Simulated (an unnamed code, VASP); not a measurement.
**Sb (Antimony): VASP beside the unnamed code**

Aim: how closely do two programs agree when they are given the same cell, functional and k mesh? The cell is taken from a series of runs on this material, whose earlier steps may have relaxed, scaled, displaced or heated it; both programs get it as it stands.

Main program and level: unnamed code; plane waves, with VASP 6.6.1 beside it; PBEsol.

## 1. Set-up

Symmetry: R-3m, No. 166, trigonal system. Conventional cell: a = 4.328 Å, b = 4.328 Å, c = 10.601 Å, α = 90.00°, β = 90.00°, γ = 120.00°. Nearest to Sb lie 6 Sb at 2.91 to 3.23 Å.

Coordinates:

```xyz
2
Lattice="3.0602 3.0602 0.0000 3.0602 0.0000 3.0602 3.0602 0.0000 -3.0602" Properties=species:S:1:pos:R:3 pbc="T T T"
Sb    3.1410    2.9794   -0.0808
Sb    2.9794    0.0808    0.0808
```

## 2. VASP: single point, PBEsol, pair 1

A single point takes one fixed geometry, so differences don't come from the geometry; what else differs is listed under the comparison.

Lines of VASP's logs that name or quote its potential files are left out.

File INCAR:

```
SYSTEM = Sb
PREC = Accurate
ENCUT = 500
EDIFF = 1E-06
NELM = 120
ISMEAR = 1
SIGMA = 0.15
LREAL = .FALSE.
ALGO = Normal
GGA = PS
NBANDS = 11
LORBIT = 11
LWAVE = .FALSE.
LCHARG = .FALSE.
ISIF = 2
LASPH = .TRUE.
GGA_COMPAT = .FALSE.
KPAR = 2
```

File POSCAR:

```
Sb
1.0
    3.0602051925      3.0602051925      0.0000000000
    3.0602051925      0.0000000000      3.0602051925
    3.0602051925      0.0000000000     -3.0602051925
Sb
2
Direct
    0.9735870529      0.0132064735      0.0396194207
    0.0264129471      0.4867935265      0.4603805795
```

File KPOINTS:

```
Automatic mesh
0
Gamma
12 12 12
0 0 0
```

Potentials, in the order of the species: Sb (PBE family, release 64).

The run is started by

```console
mpirun -np 2 vasp_std
```

Numbers of over 12 decimals in the logs are rounded to 6 here.

The log of the run:

```text
[banner, memory and clock lines left out]
running    2 mpi-ranks, on    1 nodes
 distrk:  each k-point on    1 cores,    2 groups
 distr:  one band on    1 cores,    1 groups

 POSCAR found type information on POSCAR Sb
 POSCAR found :  1 types and       2 ions
|                                                                             |
|               ----> ADVICE to this user running VASP <----                  |
|                                                                             |
|     You enforced a specific xc type in the INCAR file but a different       |
|     [... a line on the potential file left out ...]
|     I HOPE YOU KNOW WHAT YOU ARE DOING!                                     |
|                                                                             |

 LDA part: xc-table for (Slater+PW92), standard interpolation
 POSCAR, INCAR and KPOINTS ok, starting setup
 FFT: planning ... GRIDC
 FFT: planning ... GRID_SOFT
 FFT: planning ... GRID
 WAVECAR not read
 entering main loop
       N       E                     dE             d eps       ncg     rms          rms(c)
DAV:   1     0.282685450481E+02    0.28269E+02   -0.34122E+03  4158   0.669E+02
DAV:   2    -0.762532010699E+01   -0.35894E+02   -0.34781E+02  5357   0.110E+02
DAV:   3    -0.909795901308E+01   -0.14726E+01   -0.14554E+01  5071   0.235E+01
DAV:   4    -0.911106580148E+01   -0.13107E-01   -0.13103E-01  4660   0.263E+00
DAV:   5    -0.911119587202E+01   -0.13007E-03   -0.13007E-03  4880   0.301E-01    0.304E+00
DAV:   6    -0.910169284484E+01    0.95030E-02   -0.22048E-03  4674   0.281E-01    0.183E+00
DAV:   7    -0.909600162353E+01    0.56912E-02   -0.53062E-03  4563   0.431E-01    0.559E-02
DAV:   8    -0.909602259528E+01   -0.20972E-04   -0.16611E-04  4692   0.874E-02    0.176E-02
DAV:   9    -0.909602926346E+01   -0.66682E-05   -0.15022E-05  4745   0.247E-02    0.663E-03
DAV:  10    -0.909602874257E+01    0.52089E-06   -0.19783E-06  3551   0.785E-03
   1 F= -.90960287E+01 E0= -.90962227E+01  d E =0.581972E-03
```

Hardware: 2 MPI ranks of Intel Xeon Platinum 8259CL at 2.50GHz (Skylake/Cascade Lake), shared host.

From OUTCAR (step 2):

```text
ion  position               nearest neighbor table
   1  0.974  0.013  0.040-   2 2.91   2 2.91   2 2.91   2 3.23   2 3.23   2 3.23
   2  0.026  0.487  0.460-   1 2.91   1 2.91   1 2.91   1 3.23   1 3.23   1 3.23

  LATTYP: Found a face centered cubic cell.
 ALAT       =     6.1204103850

 Subroutine GETGRP returns: Found 12 space group operations
 (whereof  6 operations were pure point group operations)

The static configuration has the point symmetry C_3v.
 The point group associated with its full space group is D_3d.

 Found    189 irreducible k-points:

   k-points           NKPTS =    189   k-points in BZ     NKDIM =    189   number of bands    NBANDS=     11

   dimension x,y,z NGX =    32 NGY =   32 NGZ =   32
   dimension x,y,z NGXF=    64 NGYF=   64 NGZF=   64

   ENCUT  =  500.0 eV  36.75 Ry    6.06 a.u.   7.89  7.89  7.89*2*pi/ulx,y,z

   NELECT =      10.0000    total number of electrons

 k-points in reciprocal lattice and weights: Automatic mesh
   0.00000000  0.00000000  0.00000000       0.001
   0.08333333  0.00000000  0.00000000       0.003
   0.16666667  0.00000000  0.00000000       0.003
   0.25000000  0.00000000  0.00000000       0.003
   0.33333333  0.00000000  0.00000000       0.003
   0.41666667  0.00000000  0.00000000       0.003
   0.50000000  0.00000000  0.00000000       0.002
   0.00000000  0.08333333  0.00000000       0.003
   0.00000000  0.00000000 -0.08333333       0.001
[...]
0.41666667  0.25000000 -0.25000000       0.007
  -0.25000000  0.25000000  0.25000000       0.003

 average (electrostatic) potential at core
       1 -85.0768       2 -85.0768

 E-fermi :   7.6193

 k-point     1 :       0.0000    0.0000    0.0000
  band No.  band energies     occupation
      1      -5.2856      2.00000
      2       3.2842      2.00000
      3       5.7212      2.00000
      4       5.7212      2.00000
      5       6.0112      2.00000
      6      10.2142     -0.00000
      7      10.7061      0.00000
      8      10.7061      0.00000
      9      12.4644      0.00000
     10      12.4644      0.00000
    ...

 k-point     2 :       0.0833    0.0000    0.0000
  band No.  band energies     occupation
      1      -5.1816      2.00000
      2       2.7489      2.00000
      3       5.5207      2.00000
      4       5.6715      2.00000
      5       6.5975      2.00000
      6       9.5542     -0.00000
      7      10.4209     -0.00000
      8      10.8608      0.00000
      9      12.1261      0.00000
     10      12.7950      0.00000
    ...

 k-point     3 :       0.1667    0.0000    0.0000
  band No.  band energies     occupation
      1      -4.8735      2.00000
      2       1.8761      2.00000
      3       5.0508      2.00000
      4       5.1546      2.00000
      5       7.3743      2.04306
      6       8.4399     -0.00000
      7      10.3009     -0.00000
      8      11.2464      0.00000
      9      11.8766      0.00000
     10      13.7009      0.00000
    ...

  Total        0.7775669      0.7775669      0.7775669     -0.1679229      0.1679229     -0.1679229
  in kB       21.7353534     21.7353534     21.7353534     -4.6939539      4.6939539     -4.6939539
  external PRESSURE =      21.7353534 kB  Pullay stress =       0.0000000 kB

  energy-cutoff  :      500.00
  volume of cell :       57.32
      direct lattice vectors                 reciprocal lattice vectors
     3.060205192  3.060205192  0.000000000     0.000000000  0.326775473  0.000000000
     3.060205192  0.000000000  3.060205192     0.163387737 -0.163387737  0.163387737
     3.060205192  0.000000000 -3.060205192     0.163387737 -0.163387737 -0.163387737

 POSITION                                       TOTAL-FORCE (eV/Angst)
 -----------------------------------------------------------------------------------
      3.14103      2.97938     -0.08083        -0.100200      0.100200      0.100200
      2.97938      0.08083      0.08083         0.100200     -0.100200     -0.100200
 -----------------------------------------------------------------------------------
    total drift:                               -0.000000     -0.000000      0.000000

  FREE ENERGIE OF THE ION-ELECTRON SYSTEM (eV)
  ---------------------------------------------------
  free  energy   TOTEN  =        -9.0960287426 eV

  energy  without entropy=       -9.0966107143  energy(sigma->0) =       -9.09622273

 total charge
# of ion       s       p       d       tot
------------------------------------------
    1        1.213   1.159   0.040   2.412
    2        1.213   1.159   0.040   2.412
--------------------------------------------------
tot          2.425   2.318   0.080   4.823

[... 3 further parts left out ...]
```

The run ends at a pressure of 2.17 GPa, with forces up to 0.17 eV/Å.

## 3. The unnamed code: single point, PBEsol, pair 1

Unnamed-code runs on norm-conserving files, of PseudoDojo where its log says so.

The same cell, functional, mesh and smearing now go to the unnamed code, which takes its cutoff from its data sets.

File input.yaml:

```yaml
crystal:
  lattice:
    - [3.0602051925, 3.0602051925, 0.0]
    - [3.0602051925, 0.0, 3.0602051925]
    - [3.0602051925, 0.0, -3.0602051925]
  atoms:
    - { symbol: Sb, position: [-0.026412947, 0.0132064735, 0.0396194206] }
    - { symbol: Sb, position: [0.026412947, 0.4867935265, 0.4603805794] }
kpoints:
  mp_grid: { grid: [12, 12, 12] }
hamiltonian:
  xc: pbesol
  pseudopotentials: { kind: nc }
scf:
  occupations: { method: methfessel_paxton, width: 0.15 }
output:
  forces: true
  stress: true
  eigenvalues: true
```

The run is started by

```console
dft run input.yaml --threads 4 --pin off --max-ram 7168MiB --backend cpu --events-out ev --progress --plain --runs-dir out
```

The log of the run:

```text
Engine: dft, aarch64-unknown-linux-gnu
Pseudopotentials: kind: nc
Pseudopotential: Sb, nc, valence charge 15, recommended cutoff 1088.45545 eV (normal), Sb.nc.paw (PseudoDojo's, or run here from an input of PseudoDojo's: the run reads no file of this project's for it)
Functional definition: PBEsol
  exchange = pbesol_x
  correlation = pbesol_c
Crystal: 2 atoms, lattice volume = 57.317 Å³
Basis set: ecut = 1088.45545 eV, 4645 PW (Γ), exchange–correlation on 96×96×96 points (8 copies of the dense FFT grid, shifted against one another)
Bands: 19, of which v1, the nominal top of the filled ones, is band 15 counted from 1 (14 counted from 0)
Symmetry: 12 space group operations
Space group: R-3m (ITA 166), of the structure as read, at distance tolerance 3.9e-5 Å
k-points: 189 of 1728
Non-local potential: Sb, projectors of the file, l = 0: 2, l = 1: 2, l = 2: 2, l = 3: 2
Initial density: superposition of atomic densities (chi_scale 0.1, normalization cell)
Initial wavefunctions: pseudopotential atomic-orbital guess
Functional: x = pbesol(κ = 0.804, μ = 0.123457), c = pbesol(β = 0.046)
SCF iter   1: F=—  HF=-4939.525545 eV  |F-HF|=—  |Δ(HF+E_count)|=         —  Δρ=1.50e-2  dr2=9.91e-2  ethr=3.10e-3  ⟨swp⟩=5.5  Hψ=16838  notcnv=0
preconditioner: auto → Kerker (q_TF=auto, 2.449 Å⁻¹)  [metal: Δε(μ)=0.020 eV  Ē_g=8.876 eV  σ=0.150 eV  W_gap=0.11  n_scr=14 (ndim 8)  ℏωp=15.5 eV  f_vac=0.000  D(μ)=0.22/eV (n_scr^D=0)]
SCF iter   2: F=—  HF=-4939.516407 eV  |F-HF|=—  |Δ(HF+E_count)|=   9.14e-3  S|Δr|=    0.00e0  Δρ=9.58e-3  dr2=4.06e-2  ethr=3.30e-4  ⟨swp⟩=1.2  Hψ=5167  notcnv=0
SCF iter   3: F=—  HF=-4939.511507 eV  |F-HF|=—  |Δ(HF+E_count)|=   4.90e-3  S|Δr|=    0.00e0  Δρ=1.41e-3  dr2=1.03e-3  ethr=1.35e-4  ⟨swp⟩=2.0  Hψ=6271  notcnv=0
SCF iter   4: F=—  HF=-4939.511486 eV  |F-HF|=—  |Δ(HF+E_count)|=   2.14e-5  S|Δr|=    0.00e0  Δρ=4.81e-4  dr2=2.07e-4  ethr=3.44e-6  ⟨swp⟩=2.6  Hψ=6181  notcnv=0
SCF iter   5: F=—  HF=-4939.511540 eV  |F-HF|=—  |Δ(HF+E_count)|=   5.43e-5  S|Δr|=    0.00e0  Δρ=1.62e-4  dr2=2.25e-5  ethr=6.89e-7  ⟨swp⟩=2.5  Hψ=5120  notcnv=0
SCF iter   6: F=—  HF=-4939.511492 eV  |F-HF|=—  |Δ(HF+E_count)|=   4.85e-5  S|Δr|=    0.00e0  Δρ=3.76e-5  dr2=3.38e-7  ethr=7.50e-8  ⟨swp⟩=2.0  Hψ=4550  notcnv=0
SCF iter   7: F=-4939.511492 eV  HF=-4939.511492 eV  |F-HF|=1.53e-8  |Δ(HF+E_count)|=   4.34e-8  S|Δr|=    0.00e0  Δρ=8.03e-6  dr2=2.74e-8  ethr=3.33e-10  ⟨swp⟩=6.6  Hψ=17744  notcnv=0
SCF 1 converged in 7 iterations: F = -4939.511492 eV  dr2 = 2.74e-8
SCF converged after 7 iterations
Stability not checked: this state was not tested for a lower state beside it, because cold or Methfessel-Paxton smearing, or corrected tetrahedra, fill the levels in a way that the test cannot read (fill_not_monotonic; see scf.lower_state_search)
Free energy (F): -4939.511492 eV
Harris-Foulkes:  -4939.511492 eV  (|F-HF|=1.53e-8)
Internal energy: -4939.512090 eV  (E = F + TS)
E sigma→0 (E₀):  -4939.511641 eV
Entropy (-TS):   0.000598 eV (0.299 meV/atom)
Fermi energy:    11.017583 eV
--- Per-component energies (eV) ---
  E_band       = -306.801508
  E_kinetic    = 2898.750950
  E_local      = -2191.256331  (includes V_loc(G=0)·N_el)
  E_nonlocal   = -2598.830572
  E_hartree    = 1169.519088
  E_xc         = -1222.890462
  E_vxc        = -754.506410  (∫ρ·V_xc dr)
  E_ewald      = -2994.804764
  E_smearing   = 0.000598  (= −TS)
  E_closure    = -0.000000  (closes the sum)
  Σ components = -4939.511492   (vs F -4939.511492, Δ=0.00e0)
--- Forces (eV/Å), atoms counted from 1 ---
  atom   1  Sb    -0.07719906     0.07719906     0.07719906
  atom   2  Sb     0.07719906    -0.07719906    -0.07719906
  max |Σ_I F_I| component: 2.78e-17 eV/Å
--- Stress (GPa, compression-positive) ---
        1.911042      -0.482473      -0.482473
       -0.482473       1.911042       0.482473
       -0.482473       0.482473       1.911042
  P = ⅓ Tr σ = 1.9110 GPa (19.110 kbar)
--- Band table (eV; the first three rows and the last of 189) ---
  k-point 0: bands = [... 11 lower, 6.6453, 9.1307, 9.1307, 9.4144, 13.6365, 14.1123, 14.1123, 15.9239]
  k-point 1: bands = [... 11 lower, 6.2292, 9.1419, 9.1419, 9.6508, 13.4989, 13.8034, 13.8034, 16.0221]
  k-point 2: bands = [... 11 lower, 5.3096, 9.1831, 9.1831, 10.0371, 13.1024, 13.1024, 13.1633, 15.8407]
  k-point 188: bands = [... 11 lower, 1.4541, 6.2308, 6.9849, 10.4072, 11.7318, 15.7898, 15.8452, 16.6460]
```

Wall time 7.2 s (4 threads of Arm Neoverse V2, shared host).

The run ends at a pressure of 1.91 GPa, with forces up to 0.13 eV/Å.

## 4. Comparison

Known differences besides the potentials themselves: the data sets hold 30 valence electrons in the unnamed code (on norm-conserving files, of PseudoDojo where its log says so) and 10 in VASP; the cutoff is 1088.46 eV in the unnamed code and 500 eV in VASP. Total energies have different zeros and are not compared.

Both answers:

```tsv
quantity	unnamed code	VASP	difference
pressure (GPa)	1.91	2.17	-0.26
```

Forces (eV/Å; atoms numbered as in POSCAR):

```tsv
atom	unnamed code x, y, z	VASP x, y, z
Sb1	-0.077, 0.077, 0.077	-0.100, 0.100, 0.100
Sb2	0.077, -0.077, -0.077	0.100, -0.100, -0.100
```

The forces differ by 23 meV/Å r.m.s., which is 23.0 % of the r.m.s. force of 0.100 eV/Å (both taken over all components).

## 5. Further runs

Further runs change the set-up of one program: the unnamed code's method, potentials or start, or VASP's data sets, cutoff or form of LDA. The table gives the unnamed code less VASP for each quantity, since a change that brings one quantity closer may part another.

```tsv
run	r.m.s. force difference (meV/Å)	pressure (GPa)
as above	23	-0.26
VASP with the data sets Sb_d_GW	3.6	0.019
```

## 6. VASP: single point, PBEsol, pair 2

With cell and atoms fixed, the geometry can't cause a difference; cores, projectors, grids and the points listed under the comparison can.

INCAR is that of step 2.

File POSCAR:

```
Sb
1.0
    3.0602051925      3.0602051925      0.0000000000
    3.0602051925      0.0000000000      3.0602051925
    3.0602051925      0.0000000000     -3.0602051925
Sb
2
Direct
    0.9584939403      0.0207530298      0.0622590896
    0.0415060597      0.4792469702      0.4377409106
```

KPOINTS is that of step 2.

The run is started by

```console
mpirun -np 2 vasp_std
```

The log of the run:

```text
[banner, memory and clock lines left out]
running    2 mpi-ranks, on    1 nodes
[...]
[... a notice as in an earlier step ...]

 LDA part: xc-table for (Slater+PW92), standard interpolation
 POSCAR, INCAR and KPOINTS ok, starting setup
[...]
entering main loop
       N       E                     dE             d eps       ncg     rms          rms(c)
DAV:   1     0.291420846362E+02    0.29142E+02   -0.34158E+03  4158   0.670E+02
DAV:   2    -0.750597456806E+01   -0.36648E+02   -0.35578E+02  5267   0.111E+02
DAV:   3    -0.901586367676E+01   -0.15099E+01   -0.14977E+01  5148   0.241E+01
DAV:   4    -0.902895772164E+01   -0.13094E-01   -0.13090E-01  4643   0.266E+00
[...]
DAV:   8    -0.900126965264E+01    0.34453E-04   -0.94280E-04  4584   0.191E-01    0.245E-02
DAV:   9    -0.900127828309E+01   -0.86304E-05   -0.41211E-05  4836   0.413E-02    0.118E-02
DAV:  10    -0.900127900553E+01   -0.72245E-06   -0.19780E-06  4554   0.898E-03
   1 F= -.90012790E+01 E0= -.90013461E+01  d E =0.201163E-03
```

Hardware: 2 MPI ranks of Intel Xeon Platinum 8259CL at 2.50GHz (Skylake/Cascade Lake), shared host.

From OUTCAR (step 6):

```text
  Total        1.5997277      1.5997277      1.5997277     -0.1332746      0.1332746     -0.1332746
  in kB       44.7172412     44.7172412     44.7172412     -3.7254297      3.7254297     -3.7254297
  external PRESSURE =      44.7172412 kB  Pullay stress =       0.0000000 kB

 POSITION                                       TOTAL-FORCE (eV/Angst)
 -----------------------------------------------------------------------------------
      3.18722      2.93319     -0.12702        -0.604811      0.604811      0.604811
      2.93319      0.12702      0.12702         0.604811     -0.604811     -0.604811
 -----------------------------------------------------------------------------------
    total drift:                               -0.000000     -0.000000      0.000000

  FREE ENERGIE OF THE ION-ELECTRON SYSTEM (eV)
  ---------------------------------------------------
  free  energy   TOTEN  =        -9.0012790055 eV

  energy  without entropy=       -9.0014801686  energy(sigma->0) =       -9.00134606

[... 2 parts as in an earlier step ...]

[... 1 further part left out ...]
[key lines of the parts left out:]
E-fermi :   7.6445
```

The run ends at a pressure of 4.47 GPa, with forces up to 1.0 eV/Å.

## 7. The unnamed code: single point, PBEsol, pair 2

The same cell, functional, mesh and smearing now go to the unnamed code, which takes its cutoff from its data sets.

The cell is taken from a series of runs on this material, whose earlier steps may have relaxed, scaled, displaced or heated it; both programs get it as it stands.

input.yaml, the sections that differ from step 3:

```yaml
crystal:
  lattice:
    - [3.0602051925, 3.0602051925, 0.0]
    - [3.0602051925, 0.0, 3.0602051925]
    - [3.0602051925, 0.0, -3.0602051925]
  atoms:
    - { symbol: Sb, position: [-0.0415060596, 0.0207530298, 0.0622590895] }
    - { symbol: Sb, position: [0.0415060596, 0.4792469702, 0.4377409105] }
# kpoints, hamiltonian, scf, output: as in step 3
```

The run is started by

```console
dft run input.yaml --threads 4 --pin off --max-ram 7168MiB --backend cpu --events-out ev --progress --plain --runs-dir out
```

The log of the run:

```text
[...]
Crystal: 2 atoms, lattice volume = 57.317 Å³
Basis set: ecut = 1088.45545 eV, 4645 PW (Γ), exchange–correlation on 96×96×96 points (8 copies of the dense FFT grid, shifted against one another)
Bands: 19, of which v1, the nominal top of the filled ones, is band 15 counted from 1 (14 counted from 0)
Symmetry: 12 space group operations
[...]
k-points: 189 of 1728
[...]
--- Band table (eV; the first three rows and the last of 189) ---
  k-point 0: bands = [... 11 lower, 6.7414, 8.9874, 8.9874, 9.6792, 13.0564, 13.9276, 13.9276, 16.1568]
  k-point 1: bands = [... 11 lower, 6.3613, 8.9945, 8.9945, 9.8417, 13.0108, 13.6768, 13.6768, 16.2069]
  k-point 2: bands = [... 11 lower, 5.4941, 9.0224, 9.0224, 10.0697, 12.9219, 13.0677, 13.0677, 16.0354]
  k-point 188: bands = [... 11 lower, 1.3638, 6.0371, 7.2539, 10.1832, 12.2031, 15.6451, 15.6766, 16.6225]
[key lines of the parts left out:]
SCF converged after 7 iterations
Free energy (F): -4939.425411 eV
Fermi energy:    11.042547 eV
P = ⅓ Tr σ = 4.1089 GPa (41.089 kbar)
```

Elapsed: 7.3 s, on 4 threads of Arm Neoverse V2, shared host.

The run ends at a pressure of 4.11 GPa, with forces up to 0.98 eV/Å.

## 8. Side by side

What differs besides the data sets and the points named for the pairs above, as far as they apply: the data sets hold 30 valence electrons in the unnamed code (on norm-conserving files, of PseudoDojo where its log says so) and 10 in VASP. Total energies have different zeros and are not compared.

Both answers:

```tsv
quantity	unnamed code	VASP	difference
pressure (GPa)	4.11	4.47	-0.36
```

Forces (eV/Å; atoms numbered as in POSCAR):

```tsv
atom	unnamed code x, y, z	VASP x, y, z
Sb1	-0.566, 0.566, 0.566	-0.605, 0.605, 0.605
Sb2	0.566, -0.566, -0.566	0.605, -0.605, -0.605
```

The forces differ by 39 meV/Å r.m.s., which is 6.4 % of the r.m.s. force of 0.605 eV/Å (both taken over all components).

(Part 1 of 2 ends here.)

[Lines on the potential files, build, host, timing and source positions are cut from VASP's logs without a mark.]

[Logs are printed without paths, hosts, clocks, repeated set-up lines and the standing remarks that a program may print on its own settings, such as how far it seeks lower states.]

[Hosts, paths, dates, database ids (printed as entryN), source tags and the programs' standing remarks are cut or masked in the printed files.]

[VASP runs that did not converge can be left out without a line of their own.]
